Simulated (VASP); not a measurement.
# K3I2Br (P-3m1) in VASP: single point with PBEsol

Aim: the single point of K3I2Br with PBEsol.

All numbers are computed with VASP 6.6.1; they aren't measurements. Logs are shortened: lines on timing, memory, paths and dates and some standing lists are left out, and cuts for length are marked.

**1. The cell of the first run**

It takes space group P-3m1 (No. 164, trigonal). The conventional cell has a = 4.899 Å, b = 4.899 Å, c = 12.043 Å, α = 90.00°, β = 90.00°, γ = 120.00°. Within 4.6 Å of K (site symmetry -3m) lie 6 I at 3.52 Å. K (site symmetry 3m) has 3 Br at 3.36 Å and 3 I at 3.53 Å within 4.4 Å. I (site symmetry 3m) has 6 K at 3.52 to 3.53 Å within 4.6 Å. Within 4.4 Å of Br (site symmetry -3m) lie 6 K at 3.36 Å.

**2. Single point, PBEsol**

INCAR

```
SYSTEM = K3I2Br
PREC = Accurate
ENCUT = 500
EDIFF = 1E-6
ISMEAR = 0
SIGMA = 0.1
LREAL = .FALSE.
LASPH = .TRUE.
NELM = 120
ALGO = Normal
ISIF = 2
LWAVE = .FALSE.
LCHARG = .FALSE.
GGA = PS
NBANDS = 33
GGA_COMPAT = .FALSE.
```

KPOINTS

```
Automatic mesh
0
G
  6 6 2
  0 0 0
```

POSCAR

```
K3I2Br
1.0
    4.8988675029      0.0000000000      0.0000000000
   -2.4494337515      4.2425437073      0.0000000000
    0.0000000000      0.0000000000     12.0428523900
K I Br
3 2 1
Direct
    0.0000000000      0.0000000000      0.5000000000
    0.3333333300      0.6666666700      0.1513343600
    0.6666666700      0.3333333300      0.8486656400
    0.3333333300      0.6666666700      0.6738277300
    0.6666666700      0.3333333300      0.3261722700
    0.0000000000      0.0000000000      0.0000000000
```

Potentials or basis: VASP PAW PBE potentials, release 64 (K_sv, I, Br).

The run is started by

```console
$ cat potpaw_PBE.64/K_sv/POTCAR potpaw_PBE.64/I/POTCAR potpaw_PBE.64/Br/POTCAR > POTCAR
$ mpirun -np 1 vasp_std > vasp.out
```

OUTCAR:

```text
SYSTEM = K3I2Br
   PREC = Accurate
   ENCUT = 500
   EDIFF = 1E-6
   ISMEAR = 0
   LREAL = .FALSE.
   LASPH = .TRUE.
   NELM = 120
   ISIF = 2
   GGA = PS

 ion  position               nearest neighbor table
   1  0.000  0.000  0.500-   4 3.52   5 3.52   5 3.52   4 3.52   5 3.52   4 3.52
   2  0.333  0.667  0.151-   5 3.53   5 3.53   5 3.53
   3  0.667  0.333  0.849-   4 3.53   4 3.53   4 3.53
   4  0.333  0.667  0.674-   1 3.52   1 3.52   1 3.52   3 3.53   3 3.53   3 3.53
   5  0.667  0.333  0.326-   1 3.52   1 3.52   1 3.52   2 3.53   2 3.53   2 3.53
   6  0.000  0.000  0.000-

  LATTYP: Found a hexagonal cell.
 ALAT       =     4.8988675029
 C/A-ratio  =     2.4582931428

  Lattice vectors:

 A1 = (   4.8988675029,   0.0000000000,   0.0000000000)
 A2 = (  -2.4494337515,   4.2425437073,   0.0000000000)
 A3 = (   0.0000000000,   0.0000000000,  12.0428523900)

Analysis of symmetry for initial positions (statically):
=====================================================================
 Subroutine PRICEL returns:
 Original cell was already a primitive cell.

 Routine SETGRP: Setting up the symmetry group for a
 hexagonal supercell.

 Subroutine GETGRP returns: Found 12 space group operations
 (whereof 12 operations were pure point group operations)
 out of a pool of 24 trial point group operations.

The static configuration has the point symmetry D_3d.

Analysis of symmetry for dynamics (positions and initial velocities):
=====================================================================
 Subroutine PRICEL returns:
 Original cell was already a primitive cell.

 Routine SETGRP: Setting up the symmetry group for a
 hexagonal supercell.

 Subroutine GETGRP returns: Found 12 space group operations
 (whereof 12 operations were pure point group operations)
 out of a pool of 24 trial point group operations.

The dynamic configuration has the point symmetry D_3d.

 Subroutine INISYM returns: Found 12 space group operations
 (whereof 12 operations are pure point group operations),
 and found     1 'primitive' translations

----------------------------------------------------------------------------------------

                                     Primitive cell

  volume of cell :     250.2945

  direct lattice vectors                    reciprocal lattice vectors
     4.898867503  0.000000000  0.000000000     0.204128811  0.117853824  0.000000000
    -2.449433751  4.242543707  0.000000000     0.000000000  0.235707648  0.000000000
     0.000000000  0.000000000 12.042852390     0.000000000  0.000000000  0.083036806

  length of vectors
     4.898867503  4.898867503 12.042852390     0.235707648  0.235707648  0.083036806

  position of ions in fractional coordinates (direct lattice)
     0.000000000  0.000000000  0.500000000
     0.333333330  0.666666670  0.151334360
     0.666666670  0.333333330  0.848665640
     0.333333330  0.666666670  0.673827730
     0.666666670  0.333333330  0.326172270
     0.000000000  0.000000000  0.000000000

  ion indices of the primitive-cell ions
   primitive index   ion index
                 1           1
                 2           2
                 3           3
                 4           4
                 5           5
                 6           6

----------------------------------------------------------------------------------------

 KPOINTS: Automatic mesh

Automatic generation of k-mesh.
 Grid dimensions read from file:
 generate k-points for:    6    6    2

 Generating k-lattice:

  Cartesian coordinates                     Fractional coordinates (reciprocal lattice)
     0.034021469  0.019642304  0.000000000     0.166666667  0.000000000  0.000000000
     0.000000000  0.039284608  0.000000000     0.000000000  0.166666667  0.000000000
     0.000000000  0.000000000  0.041518403     0.000000000  0.000000000  0.500000000

  Length of vectors
     0.039284608  0.039284608  0.041518403

  Shift w.r.t. Gamma in fractional coordinates (k-lattice)
     0.000000000  0.000000000  0.000000000

 Subroutine IBZKPT returns following result:
 ===========================================

 Found     14 irreducible k-points:

 Following reciprocal coordinates:
            Coordinates               Weight
  0.000000  0.000000  0.000000      1.000000
  0.166667  0.000000  0.000000      6.000000
  0.333333  0.000000  0.000000      6.000000
  0.500000  0.000000  0.000000      3.000000
  0.166667  0.166667  0.000000      6.000000
  0.333333  0.166667  0.000000     12.000000
  0.333333  0.333333  0.000000      2.000000
  0.000000  0.000000  0.500000      1.000000
  0.166667  0.000000  0.500000      6.000000
  0.333333  0.000000  0.500000      6.000000
  0.500000  0.000000  0.500000      3.000000
  0.166667  0.166667  0.500000      6.000000
  0.333333  0.166667  0.500000     12.000000
  0.333333  0.333333  0.500000      2.000000
   k-points           NKPTS =     14   k-points in BZ     NKDIM =     14   number of bands    NBANDS=     33
   number of dos      NEDOS =    301   number of ions     NIONS =      6
   total plane-waves  NPLWV = 116640
   dimension x,y,z NGX =    36 NGY =   36 NGZ =   90
   dimension x,y,z NGXF=    72 NGYF=   72 NGZF=  180
   ions per type =               3   2   1
   NGX,Y,Z   is equivalent  to a cutoff of  12.22, 12.22, 12.42 a.u.
   NGXF,Y,Z  is equivalent  to a cutoff of  24.43, 24.43, 24.85 a.u.
 SYSTEM =  K3I2Br
   PREC   = accura    normal or accurate (medium, high low for compatibility)
   ISTART =      0    job   : 0-new  1-cont  2-samecut
   ICHARG =      2    charge: 1-file 2-atom 10-const
   ISPIN  =      1    spin polarized calculation?
   LNONCOLLINEAR =      F non collinear calculations
   LSORBIT =      F    spin-orbit coupling
   LASPH  =      T    aspherical Exc in radial PAW
   ENCUT  =  500.0 eV  36.75 Ry    6.06 a.u.   8.93  8.93 21.96*2*pi/ulx,y,z
   NELM   =    120;   NELMIN=  2; NELMDL= -5     # of ELM steps
   EDIFF  = 0.1E-05   stopping-criterion for ELM
   LREAL  =      F    real-space projection
   EDIFFG = 0.1E-04   stopping-criterion for IOM
   NSW    =      0    number of steps for IOM
   IBRION =     -1    ionic relax: 0-MD 1-quasi-New 2-CG
   NFREE  =      0    steps in history (QN), initial steepest desc. (CG)
   ISIF   =      2    stress and relaxation
   ISYM   =      2    0-nonsym 1-usesym 2-fastsym
   POTIM  = 0.5000    time-step for ionic-motion
   TEBEG  =    0.0;   TEEND  =   0.0 temperature during run
   PSTRESS=    0.0 pullay stress
   NELECT =      48.0000    total number of electrons
   NUPDOWN=      -1.0000    fix difference up-down
   EMIN   =  10.00;   EMAX   =-10.00  energy-range for DOS
   EFERMI =   0.00;   METHOD = LEGACY
   ISMEAR =     0;   SIGMA  =   0.10  broadening in eV -4-tet -1-fermi 0-gaus
   EFERMI_NEDOS =   21; number of points for ismear=-14 and -15
   IALGO  =     38    algorithm
   IMIX   =      4    mixing-type and parameters
     AMIX     =   0.40;   BMIX     =  1.00
     AMIX_MAG =   1.60;   BMIX_MAG =  1.00
  volume/ion in A,a.u.               =      41.72       281.51
  Fermi-wavevector in a.u.,A,eV,Ry     =   0.944071  1.784036 12.126472  0.891271
  Thomas-Fermi vector in A             =   2.071840
   LORBIT       =      0    0 simple, 1 ext, 2 COOP (PROOUT), +10 PAW based schemes
   GGA     = PS    functional components
   LHFCALC =     F    Hartree Fock is set to
   AEXX    =    0.0000 exact exchange contribution
   IVDW    =     0    specifies the selected vdW correction
   LEPSILON=     F    determine dielectric tensor
   LRPA    =     F    only Hartree local field effects (RPA)
 non-spin polarized calculation
 Gauss-broadening in eV      SIGMA  =   0.10
  energy-cutoff  :      500.00
  volume of cell :      250.29
 maximum number of plane-waves:      6376
 NGX is ok and might be reduce to    36
   NGX = 17   NGY = 17   NGZ = 43

 number of electron      47.9999989 magnetization

 Free energy of the ion-electron system (eV)
  ---------------------------------------------------
  ext. energy  EPLUGINS =         0.00000000
  ---------------------------------------------------
  free energy    TOTEN  =       -18.05331515 eV

  energy without entropy =      -18.05331515  energy(sigma->0) =      -18.05331515

 E-fermi :  -0.2423     XC(G=0):  -7.3677

 val. band max:       -0.7318351356   @ k =   0.0000   0.0000   0.0000
 cond. band min:       2.9659506859   @ k =   0.0000   0.0000   0.0000
 fundamental gap:      3.6977858215
 Fermi energy:        -0.2422873578

 k-point     1 :       0.0000    0.0000    0.0000
  band No.  band energies     occupation
      1     -29.0997      2.00000
      2     -29.0966      2.00000
      3     -29.0262      2.00000
      4     -13.6883      2.00000
      5     -12.7429      2.00000
      6     -12.6485      2.00000
[... 25 lines left out ...]
     32       6.4086      0.00000
     33       6.5801      0.00000

 k-point     2 :       0.1667    0.0000    0.0000
  band No.  band energies     occupation
      1     -29.0990      2.00000
      2     -29.0963      2.00000
      3     -29.0257      2.00000
      4     -13.6848      2.00000
      5     -12.7336      2.00000
      6     -12.6981      2.00000
[... 25 lines left out ...]
     32       6.1961      0.00000
     33       6.7996      0.00000

 k-point     3 :       0.3333    0.0000    0.0000
  band No.  band energies     occupation
      1     -29.0976      2.00000
      2     -29.0958      2.00000
      3     -29.0248      2.00000
      4     -13.6804      2.00000
      5     -12.7318      2.00000
      6     -12.7178      2.00000
[... 25 lines left out ...]
     32       6.9077      0.00000
     33       6.9534      0.00000

 k-point     4 :       0.5000    0.0000    0.0000
  band No.  band energies     occupation
      1     -29.0967      2.00000
      2     -29.0958      2.00000
      3     -29.0243      2.00000
      4     -13.6795      2.00000
      5     -12.7471      2.00000
      6     -12.6964      2.00000
[... 25 lines left out ...]
     32       7.2238      0.00000
     33       7.3670      0.00000

 k-point     5 :       0.1667    0.1667    0.0000
  band No.  band energies     occupation
      1     -29.0979      2.00000
      2     -29.0959      2.00000
      3     -29.0250      2.00000
      4     -13.6806      2.00000
      5     -12.7291      2.00000
      6     -12.7193      2.00000
[... 244 lines left out ...]
 k-point    12 :       0.1667    0.1667    0.5000
  band No.  band energies     occupation
      1     -29.0979      2.00000
      2     -29.0959      2.00000
      3     -29.0250      2.00000
      4     -13.6806      2.00000
      5     -12.7265      2.00000
      6     -12.7225      2.00000
[... 25 lines left out ...]
     32       6.8695      0.00000
     33       7.0321      0.00000

 k-point    13 :       0.3333    0.1667    0.5000
  band No.  band energies     occupation
      1     -29.0967      2.00000
      2     -29.0957      2.00000
      3     -29.0243      2.00000
      4     -13.6773      2.00000
      5     -12.7340      2.00000
      6     -12.7028      2.00000
[... 25 lines left out ...]
     32       6.6780      0.00000
     33       7.0942      0.00000

 k-point    14 :       0.3333    0.3333    0.5000
  band No.  band energies     occupation
      1     -29.0960      2.00000
      2     -29.0960      2.00000
      3     -29.0241      2.00000
      4     -13.6743      2.00000
      5     -12.7273      2.00000
      6     -12.7273      2.00000
[... 25 lines left out ...]
     32       6.4776      0.00000
     33       6.4776      0.00000

------------------------ aborting loop because EDIFF is reached ----------------------------------------

  FORCE on cell =-STRESS in cart. coord.  units (eV):
  Direction    XX          YY          ZZ          XY          YZ          ZX
  --------------------------------------------------------------------------------------
  -------------------------------------------------------------------------------------
  Total       -0.6284410     -0.6284410     -0.6228555      0.0000000      0.0000000     -0.0000000
  in kB       -4.0227564     -4.0227564     -3.9870022      0.0000000      0.0000000     -0.0000000
  external PRESSURE =      -4.0108383 kB  Pullay stress =       0.0000000 kB

 VOLUME and BASIS-vectors are now :
 -----------------------------------------------------------------------------
  energy-cutoff  :      500.00
  volume of cell :      250.29
      direct lattice vectors                 reciprocal lattice vectors
     4.898867503  0.000000000  0.000000000     0.204128811  0.117853824  0.000000000
    -2.449433751  4.242543707  0.000000000     0.000000000  0.235707648  0.000000000
     0.000000000  0.000000000 12.042852390     0.000000000  0.000000000  0.083036806

 POSITION                                       TOTAL-FORCE (eV/Angst)
 -----------------------------------------------------------------------------------
      0.00000      0.00000      6.02143         0.000000      0.000000     -0.000000
     -0.00000      2.82836      1.82250        -0.000000     -0.000000      0.016489
      2.44943      1.41418     10.22036         0.000000      0.000000     -0.016489
     -0.00000      2.82836      8.11481        -0.000000      0.000000      0.013084
      2.44943      1.41418      3.92804         0.000000     -0.000000     -0.013084
      0.00000      0.00000      0.00000         0.000000      0.000000     -0.000000
 -----------------------------------------------------------------------------------
    total drift:                                0.000000     -0.000000      0.000000

  FREE ENERGIE OF THE ION-ELECTRON SYSTEM (eV)
  ---------------------------------------------------
  free  energy   TOTEN  =       -18.0533151484 eV

  energy  without entropy=      -18.0533151484  energy(sigma->0) =      -18.05331515
```

Run time: 83 s. Hardware: 1 thread of Intel Xeon Platinum 8375C at 2.90GHz (Ice Lake), shared host; peak memory 0.37 GiB.

What came out:

| Quantity | Value |
| --- | --- |
| Free energy | -18.0533 eV |
| Pressure | -0.4 GPa |
| Largest force | 0.016 eV/Å |
| Band gap on the k mesh | 3.70 eV |

Forces in eV/Å, atoms in the order of the input:
```
K    0.000  0.000  0.000
K    0.000  0.000  0.016
K    0.000  0.000 -0.016
I    0.000  0.000  0.013
I    0.000  0.000 -0.013
Br   0.000  0.000  0.000
```

Caveat: the PAW data sets were made with another functional, which shifts forces and pressure a little; spin-orbit coupling is left out, which moves the levels of the heavy elements.
